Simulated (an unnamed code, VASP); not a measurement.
# Zr (Zirconium) in two plane-wave programs

Aim: how closely do two programs agree when they are given the same cell, functional and k mesh? The cell is a member of a volume series, scaled by 0.98 from a relaxed one, so a pressure remains.

Calculated with the unnamed code; plane waves, with VASP 6.6.1 beside it; single point at r2SCAN and band structure at r2SCAN, spin-orbit coupling.

## Step 1: The starting structure

Symmetry: P6_3/mmc, No. 194, hexagonal system. The conventional cell has a = 3.216 Å, b = 3.216 Å, c = 5.125 Å, α = 90.00°, β = 90.00°, γ = 120.00°. Nearest to Zr lie 12 Zr at 3.16 to 3.22 Å.

## Step 2: unnamed code: single point, r2SCAN, volume scaled by 0.98

The unnamed code runs on its default PAW (the set named soft_2) files.

With cell and atoms fixed, the geometry can't cause a difference; cores, projectors, grids and the points listed under the comparison can.

input.yaml reads:

```yaml
crystal:
  lattice:
    - [3.2161620348, 0.0, 0.0]
    - [-1.6080810174, 2.7852780248, 0.0]
    - [0.0, 0.0, 5.1247950625]
  atoms:
    - { symbol: Zr, position: [0.3333333333, 0.6666666667, 0.25] }
    - { symbol: Zr, position: [0.6666666667, 0.3333333333, 0.75] }
hamiltonian:
  xc: r2scan
  pseudopotentials: { kind: paw }
kpoints:
  mp_grid: { grid: [9, 9, 5] }
scf:
  occupations: { method: methfessel_paxton, width: 0.2 }
  n_extra_bands: 4
output:
  forces: true
  stress: true
  eigenvalues: true
```

On the command line:

```sh
$ dft run input.yaml --threads 2 --pin off --max-ram 4608MiB --backend cpu --events-out ev --progress --plain --runs-dir out
```

Numbers of over 12 decimals in the logs are rounded to 6 here.

Output:

```text
scf.n_extra_bands = 4 over 12 filled bands (N_el = 24.0): the run solves 16 bands
Engine: dft, aarch64-unknown-linux-gnu
Pseudopotentials: kind: paw
Pseudopotential: Zr, paw, valence charge 12, recommended cutoff 500 eV (meta_gga), Zr.paw
Functional definition: r2SCAN
  parameter k0 = 0.174
  parameter k1 = 0.065
  parameter a1 = 4.9479
  exchange = r2scan_x(k0 = k0, k1 = k1, a1 = a1)
  correlation = r2scan_c
Crystal: 2 atoms, lattice volume = 45.907 Å³
Basis set: ecut = 500 eV, 1141 PW (Γ), exchange–correlation on 96×96×160 points (64 copies of the dense FFT grid, shifted against one another)
Bands: 16, of which v1, the nominal top of the filled ones, is band 12 counted from 1 (11 counted from 0)
Symmetry: 24 space group operations
Space group: P63/mmc (ITA 194), of the structure as read, at distance tolerance 3.6e-5 Å
k-points: 36 of 405
Non-local potential: Zr, projectors of the file, l = 0: 3, l = 1: 2, l = 2: 2, l = 3: 2
PAW form: soft (Blöchl's): semilocal exchange-correlation on the pseudo side does not see the compensation charge
PAW frozen core: Zr, regenerated for the run's functional (the file was generated under x = pbe(κ = 0.804, μ = 0.219515), c = pbe(β = 0.066725))
PAW one-centre angular grid: Zr, 590 points (default); XC on 160 Gauss nodes
Initial density: superposition of atomic densities (neutral atoms: chi_scale 0, normalization atom), corrected by the library's trained network
Initial wavefunctions: pseudopotential atomic-orbital guess
Functional: x = r2scan, c = r2scan; τ floored in thin density (d = 2e-4 eV/Å³)
SCF iter   1: F=—  HF=-8389.977097 eV  |F-HF|=—  |Δ(HF+E_count)|=         —  Δρ=7.29e-3  dr2=1.86e-2  dr2_τ=1.07e-2  ethr=1.77e-3  ⟨swp⟩=4.9  Hψ=2407  notcnv=0
preconditioner: auto → none  [metal: Δε(μ)=0.071 eV  Ē_g=3.444 eV  σ=0.200 eV  W_gap=0.29  n_scr=8 (ndim 8)  ℏωp=15.5 eV  f_vac=0.000  D(μ)=1.58/eV (n_scr^D=10)  sad-step TF]
SCF iter   2: F=—  HF=-8390.041710 eV  |F-HF|=—  |Δ(HF+E_count)|=   6.46e-2  S|Δr|=    0.00e0  Δρ=4.91e-3  dr2=8.18e-3  dr2_τ=4.34e-4  ethr=7.75e-5  ⟨swp⟩=2.0  Hψ=1293  notcnv=0
SCF iter   3: F=—  HF=-8390.043170 eV  |F-HF|=—  |Δ(HF+E_count)|=   1.46e-3  S|Δr|=    0.00e0  Δρ=5.22e-4  dr2=9.51e-5  dr2_τ=3.40e-5  ethr=3.41e-5  ⟨swp⟩=2.0  Hψ=924  notcnv=0
SCF iter   4: F=—  HF=-8390.043332 eV  |F-HF|=—  |Δ(HF+E_count)|=   1.61e-4  S|Δr|=    0.00e0  Δρ=1.48e-4  dr2=5.37e-6  dr2_τ=6.89e-7  ethr=3.96e-7  ⟨swp⟩=2.9  Hψ=1114  notcnv=0
SCF iter   5: F=—  HF=-8390.043343 eV  |F-HF|=—  |Δ(HF+E_count)|=   1.10e-5  S|Δr|=    0.00e0  Δρ=3.69e-5  dr2=2.61e-7  dr2_τ=2.33e-8  ethr=2.24e-8  ⟨swp⟩=2.0  Hψ=967  notcnv=0
SCF iter   6: F=-8390.043343 eV  HF=-8390.043343 eV  |F-HF|=1.11e-8  |Δ(HF+E_count)|=   3.65e-7  S|Δr|=    0.00e0  Δρ=8.21e-6  dr2=1.93e-8  dr2_τ=6.25e-10  ethr=4.17e-10  ⟨swp⟩=5.2  Hψ=2518  notcnv=0
SCF 1 converged in 6 iterations: F = -8390.043343 eV  dr2 = 1.93e-8
  greatest PAW one-centre occupation: 0.989 electrons in one spin orbital (limit 2), on the Zr atom at site 1 (counted from 0), in its partial waves of l = 0
SCF converged after 6 iterations
Stability not checked: this state was not tested for a lower state beside it, because cold or Methfessel-Paxton smearing, or corrected tetrahedra, fill the levels in a way that the test cannot read (fill_not_monotonic; see scf.lower_state_search)
Free energy (F): -8390.043343 eV
Harris-Foulkes:  -8390.043343 eV  (|F-HF|=1.11e-8)
Internal energy: -8390.046889 eV  (E = F + TS)
E sigma→0 (E₀):  -8390.044230 eV
Entropy (-TS):   0.003546 eV (1.773 meV/atom)
Fermi energy:    14.314445 eV
Step filling:    the computed levels leave a gap of 0.0300 eV = 0.1 smearing widths at the electron count; against every level under it full and every level over it empty, smearing changes F+E_penalty+E_count by +0.786 meV and its σ→0 estimate by -0.101 meV
--- Per-component energies (eV) ---
  E_band       = -206.750705
  E_kinetic    = 664.443021
  E_local      = -1235.956917  (includes V_loc(G=0)·N_el)
  E_nonlocal   = 160.090279
  E_hartree    = 381.612466
  E_xc         = -310.693825
  E_vxc        = -421.173785  (∫ρ·V_xc dr)
  E_paw        = -5942.144020  (= ΣΔE_a)
  E_vpaw       = -162.224192  (= ΣTr[D̂ρ^β])
  E_aug_tail   = 0.000018  (compensation charges beyond the density's cutoff)
  E_vtau       = 24.843828  (kinetic-family band-sum trace: ∫τ·v_τ [+ j·A + Jᵃ·Aᵃ] dr)
  E_ewald      = -2107.068429
  E_core_change = -0.329483  (= ΣΔE_core)
  E_smearing   = 0.003546  (= −TS)
  E_closure    = 0.000000  (closes the sum)
  Σ components = -8390.043343   (vs F -8390.043343, Δ=0.00e0)
--- Forces (eV/Å), atoms counted from 1 ---
  atom   1  Zr     0.00000000     0.00000000     0.00000000
  atom   2  Zr    -0.00000000    -0.00000000     0.00000000
  max |Σ_I F_I| component: 5.55e-17 eV/Å
--- Stress (GPa, compression-positive) ---
        2.172832      -0.000000       0.000000
       -0.000000       2.172832       0.000000
        0.000000       0.000000       2.479137
  P = ⅓ Tr σ = 2.2749 GPa (22.749 kbar)
--- Band table (eV; the first three rows and the last of 36) ---
  k-point 0: bands = [... 8 lower, 8.2639, 11.0444, 15.2600, 15.2600, 15.3816, 15.4192, 16.0196, 16.0196]
  k-point 1: bands = [... 8 lower, 8.6146, 11.0064, 14.8348, 15.1263, 15.1263, 15.1349, 15.7719, 15.7719]
  k-point 2: bands = [... 8 lower, 9.5359, 10.5590, 14.2471, 14.5302, 15.0869, 15.0869, 15.3393, 15.3393]
  k-point 35: bands = [... 8 lower, 12.6864, 12.8032, 12.8032, 13.0026, 14.2065, 14.2065, 16.3209, 16.9930]
```

The job ended after 1.6 s (2 threads of Arm Neoverse V2, shared host; peak memory 0.41 GiB; 3 s of CPU time).

In the SCF lines HF is the Harris–Foulkes energy and dr2 the Hartree energy of the density residual, in eV; the loop may stop once dr2 is under the threshold and the program's other checks hold. Hψ counts applications of the Hamiltonian.

The run ends at a pressure of 2.27 GPa.

## Step 3: VASP: single point, r2SCAN, volume scaled by 0.98

The same cell, functional, mesh and smearing now go to VASP, with its own data sets and cutoff.

Lines of VASP's logs that name or quote its potential files are left out.

INCAR reads:

```
SYSTEM = Zr
PREC = Accurate
ENCUT = 400
EDIFF = 1E-06
NELM = 100
ISMEAR = 1
SIGMA = 0.2
LREAL = .FALSE.
ALGO = Normal
METAGGA = R2SCAN
LASPH = .TRUE.
NBANDS = 18
LORBIT = 11
LWAVE = .FALSE.
LCHARG = .FALSE.
KPAR = 2
ISIF = 2
```

POSCAR reads:

```
Zr
1.0
    3.2161620348      0.0000000000      0.0000000000
   -1.6080810174      2.7852780248      0.0000000000
    0.0000000000      0.0000000000      5.1247950625
Zr
2
Direct
    0.3333333333      0.6666666667      0.2500000000
    0.6666666667      0.3333333333      0.7500000000
```

KPOINTS reads:

```
Automatic mesh
0
Gamma
9 9 5
0 0 0
```

The projector-augmented-wave data sets are Zr_sv (PBE family, release 64).

On the command line:

```sh
$ mpirun -np 2 vasp_std
```

Output:

```text
[banner, memory and clock lines left out]
running    2 mpi-ranks, on    1 nodes
 distrk:  each k-point on    1 cores,    2 groups
 distr:  one band on    1 cores,    1 groups

 POSCAR found type information on POSCAR Zr
 POSCAR found :  1 types and       2 ions
|                                                                             |
|               ----> ADVICE to this user running VASP <----                  |
|                                                                             |
|     You enforced a specific xc type in the INCAR file but a different       |
|     [... a line on the potential file left out ...]
|     I HOPE YOU KNOW WHAT YOU ARE DOING!                                     |
|                                                                             |

 LDA part: xc-table for (None), standard interpolation
 POSCAR, INCAR and KPOINTS ok, starting setup
 FFT: planning ... GRIDC
 FFT: planning ... GRID_SOFT
 FFT: planning ... GRID
 WAVECAR not read
 entering main loop
       N       E                     dE             d eps       ncg     rms          rms(c)
DAV:   1     0.145350724157E+03    0.14535E+03   -0.12047E+04  1296   0.113E+03
DAV:   2    -0.420630694038E+02   -0.18741E+03   -0.18420E+03  1580   0.354E+02
DAV:   3    -0.584639780289E+02   -0.16401E+02   -0.16260E+02  2394   0.671E+01
DAV:   4    -0.589294533253E+02   -0.46548E+00   -0.46514E+00  1568   0.124E+01
DAV:   5    -0.589413732287E+02   -0.11920E-01   -0.11914E-01  1914   0.146E+00    0.184E+01
DAV:   6    -0.455490121397E+02    0.13392E+02   -0.13050E+01  1668   0.204E+01    0.443E+00
DAV:   7    -0.454734622226E+02    0.75550E-01   -0.30633E-01  1510   0.458E+00    0.142E+00
DAV:   8    -0.454887519909E+02   -0.15290E-01   -0.15199E-01  2140   0.291E+00    0.877E-01
DAV:   9    -0.455004774800E+02   -0.11725E-01   -0.27687E-02  1892   0.140E+00    0.654E-01
DAV:  10    -0.454984923371E+02    0.19851E-02   -0.75451E-03  1404   0.732E-01    0.558E-02
DAV:  11    -0.454984994776E+02   -0.71405E-05   -0.61387E-04  1972   0.171E-01    0.327E-02
DAV:  12    -0.454984989101E+02    0.56752E-06   -0.26887E-05  1598   0.447E-02    0.111E-02
DAV:  13    -0.454984998464E+02   -0.93633E-06   -0.81632E-07  1096   0.664E-03
   1 F= -.45498500E+02 E0= -.45499719E+02  d E =0.365725E-02
```

Hardware: 2 MPI ranks of AMD EPYC 7R43 (Zen 3), shared host.

Parts of OUTCAR (step 3):

```text
ion  position               nearest neighbor table
   1  0.333  0.667  0.250-   2 3.16   2 3.16   2 3.16   2 3.16   2 3.16   2 3.16
   2  0.667  0.333  0.750-   1 3.16   1 3.16   1 3.16   1 3.16   1 3.16   1 3.16

  LATTYP: Found a hexagonal cell.
 ALAT       =     3.2161620348
 C/A-ratio  =     1.5934505187

 Subroutine GETGRP returns: Found 24 space group operations
 (whereof 12 operations were pure point group operations)

The static configuration has the point symmetry D_3d.
 The point group associated with its full space group is D_6h.

 Found     36 irreducible k-points:

   k-points           NKPTS =     36   k-points in BZ     NKDIM =     36   number of bands    NBANDS=     18

   dimension x,y,z NGX =    24 NGY =   24 NGZ =   36
   dimension x,y,z NGXF=    48 NGYF=   48 NGZF=   72

   ENCUT  =  400.0 eV  29.40 Ry    5.42 a.u.   5.24  5.24  8.36*2*pi/ulx,y,z

   NELECT =      24.0000    total number of electrons

 k-points in reciprocal lattice and weights: Automatic mesh
   0.00000000  0.00000000  0.00000000       0.002
   0.11111111 -0.00000000  0.00000000       0.015
   0.22222222 -0.00000000  0.00000000       0.015
   0.33333333  0.00000000  0.00000000       0.015
   0.44444444 -0.00000000  0.00000000       0.015
   0.11111111  0.11111111  0.00000000       0.015
   0.22222222  0.11111111  0.00000000       0.030
   0.33333333  0.11111111  0.00000000       0.030
   0.44444444  0.11111111  0.00000000       0.015
[...]
0.33333333  0.22222222  0.40000000       0.059
   0.33333333  0.33333333  0.40000000       0.010

 average (electrostatic) potential at core
       1 -79.6303       2 -79.6303

 E-fermi :   9.2311

 k-point     1 :       0.0000    0.0000    0.0000
  band No.  band energies     occupation
    ...
      6     -18.1073      2.00000
      7     -18.0999      2.00000
      8     -18.0999      2.00000
      9       3.1680      2.00000
     10       5.9590      2.00000
     11      10.1801     -0.00000
     12      10.1801     -0.00000
     13      10.2855     -0.00000
     14      10.3407     -0.00000
     15      10.9403     -0.00000
    ...

 k-point     2 :       0.1111   -0.0000    0.0000
  band No.  band energies     occupation
    ...
      6     -18.1933      2.00000
      7     -18.1248      2.00000
      8     -18.1115      2.00000
      9       3.5309      2.00000
     10       6.2777      2.00000
     11       9.4892     -0.06969
     12       9.6515     -0.01135
     13      10.5182     -0.00000
     14      10.6066     -0.00000
     15      10.8781     -0.00000
    ...

 k-point     3 :       0.2222   -0.0000    0.0000
  band No.  band energies     occupation
    ...
      8     -18.1443      2.00000
      9       4.4934      2.00000
     10       6.9207      2.00000
     11       8.4789      2.00000
     12       8.7228      2.00192
     13      10.0939     -0.00000
     14      10.7228     -0.00000
     15      10.7507     -0.00000
     16      11.4895     -0.00000
     17      11.6658     -0.00000
    ...

  Total        0.5670580      0.5670580      0.6429749      0.0000000      0.0000000      0.0000000
  in kB       19.7904227     19.7904227     22.4399354      0.0000000      0.0000000      0.0000000
  external PRESSURE =      20.6735936 kB  Pullay stress =       0.0000000 kB

  energy-cutoff  :      400.00
  volume of cell :       45.91
      direct lattice vectors                 reciprocal lattice vectors
     3.216162035  0.000000000  0.000000000     0.310929608  0.179515293  0.000000000
    -1.608081017  2.785278025  0.000000000     0.000000000  0.359030585  0.000000000
     0.000000000  0.000000000  5.124795062     0.000000000  0.000000000  0.195129754

 POSITION                                       TOTAL-FORCE (eV/Angst)
 -----------------------------------------------------------------------------------
     -0.00000      1.85685      1.28120        -0.000000      0.000000      0.000000
      1.60808      0.92843      3.84360         0.000000     -0.000000      0.000000
 -----------------------------------------------------------------------------------
    total drift:                               -0.000000      0.000000     -0.000000

  FREE ENERGIE OF THE ION-ELECTRON SYSTEM (eV)
  ---------------------------------------------------
  free  energy   TOTEN  =       -45.4984998464 eV

  energy  without entropy=      -45.5021571003  energy(sigma->0) =      -45.49971893

 total charge
# of ion       s       p       d       tot
------------------------------------------
    1        2.229   5.969   1.597   9.795
    2        2.229   5.969   1.597   9.795
--------------------------------------------------
tot          4.458  11.938   3.194  19.590

[... 3 further parts left out ...]
```

The scan keeps the cell's shape and the fractional positions fixed.

## Step 4: Differences

Known differences besides the potentials themselves: VASP keeps PBE cores, the unnamed code makes them for the functional; the cutoff is 500 eV in the unnamed code and 400 eV in VASP. Total energies have different zeros and are not compared.

Compared:

```
                                        quantity  unnamed  VASP  difference
                                  pressure (GPa)    2.27  2.07       +0.21
pressure without the unnamed code's Pulay correction (GPa)    2.18  2.07       +0.12
```

The unnamed code's pressure holds a Pulay correction of 0.09 GPa; VASP's holds none.

## Step 5: unnamed code: band structure, r2SCAN, spin-orbit coupling

A single point gives forces, pressure and levels at one fixed geometry, so differences don't come from the geometry; what else differs is listed under the comparison. The cell compared in this pair holds 46.84 Å³, against 45.91 Å³ for the pair before.

The cell is taken from a series of VASP runs on this material, whose earlier steps may have relaxed, scaled or displaced it; both programs get it as it stands.

input.yaml reads:

```yaml
crystal:
  lattice:
    - [3.2378935186, 0.0, 0.0]
    - [-1.6189467593, 2.8040980418, 0.0]
    - [0.0, 0.0, 5.1594231066]
  atoms:
    - { symbol: Zr, position: [0.3333333333, 0.6666666667, 0.25] }
    - { symbol: Zr, position: [0.6666666667, 0.3333333333, 0.75] }
hamiltonian:
  xc: r2scan
  pseudopotentials: { kind: paw_fr }
magnetization:
  noncollinear: true
  spin_orbit: true
kpoints:
  mp_grid: { grid: [8, 8, 4] }
  band_path:
    path:
      - [0.0, 0.0, 0.0]
      - [0.13333, 0.0, 0.0]
      - [0.3, 0.0, 0.0]
      - [0.46667, 0.0, 0.0]
      - [0.46667, 0.06667, 0.0]
      - [0.41111, 0.17778, 0.0]
      - [0.35556, 0.28889, 0.0]
      - [0.28889, 0.28889, 0.0]
      - [0.17778, 0.17778, 0.0]
      - [0.06667, 0.06667, 0.0]
      - [0.0, 0.0, 0.03333]
      - [0.0, 0.0, 0.2]
      - [0.0, 0.0, 0.36667]
      - [0.0, 0.0, 0.5]
      - [0.16667, 0.0, 0.5]
      - [0.3, 0.0, 0.5]
      - [0.46667, 0.0, 0.5]
      - [0.46667, 0.06667, 0.5]
      - [0.41111, 0.17778, 0.5]
      - [0.35556, 0.28889, 0.5]
      - [0.28889, 0.28889, 0.5]
      - [0.17778, 0.17778, 0.5]
      - [0.06667, 0.06667, 0.5]
      - [0.5, 0.0, 0.46667]
      - [0.5, 0.0, 0.3]
      - [0.5, 0.0, 0.13333]
      - [0.33333, 0.33333, 0.0]
      - [0.33333, 0.33333, 0.16667]
      - [0.33333, 0.33333, 0.33333]
      - [0.33333, 0.33333, 0.5]
    npoints: 1
scf:
  occupations: { method: methfessel_paxton, width: 0.2 }
  n_extra_bands: 14
output:
  forces: true
  stress: true
  eigenvalues: true
```

On the command line:

```sh
$ dft run input.yaml --threads 2 --pin off --max-ram 4608MiB --backend cpu --events-out ev --progress --plain --runs-dir out
```

Output:

```text
[...]
non-collinear run that drives no moment, with spin-orbit: no starting moment large enough to seed its density (crystal.atoms[].spin), no starting occupations that ask for one, no magnetisation constraint and no magnetic field, so the semilocal B_xc is pinned to zero
Crystal: 2 atoms, lattice volume = 46.844 Å³
[...]
k-point 1: bands = [... 20 lower, 14.2450, 14.2450, 14.6578, 14.6578, 14.7235, 14.7235, 14.8078, 14.8078, ... 10 higher]
  k-point 2: bands = [... 20 lower, 13.9696, 13.9696, 13.9696, 13.9696, 14.8086, 14.8086, 14.8086, 14.8086, ... 10 higher]
  k-point 29: bands = [... 20 lower, 13.0620, 13.0620, 13.0983, 13.0983, 13.7796, 13.7796, 13.8228, 13.8228, ... 10 higher]
[key lines of the parts left out:]
SCF converged after 6 iterations
Magnetization: |M| = 0.0000 μB,  M = (+0.0000, +0.0000, +0.0000) μB
Free energy (F): -8380.016400 eV
Fermi energy:    14.045953 eV
P = ⅓ Tr σ = 0.3863 GPa (3.863 kbar)
```

It took 13 s on 2 threads; peak memory 0.56 GiB.

[end of part 1 of 2]

[Lines on the potential files, build, host, timing and source positions are cut from VASP's logs without a mark.]

[Logs are printed without paths, hosts, clocks, repeated set-up lines and the standing remarks that a program may print on its own settings, such as how far it seeks lower states.]

[Hosts, paths, dates, database ids (printed as entryN), source tags and the programs' standing remarks are cut or masked in the printed files.]
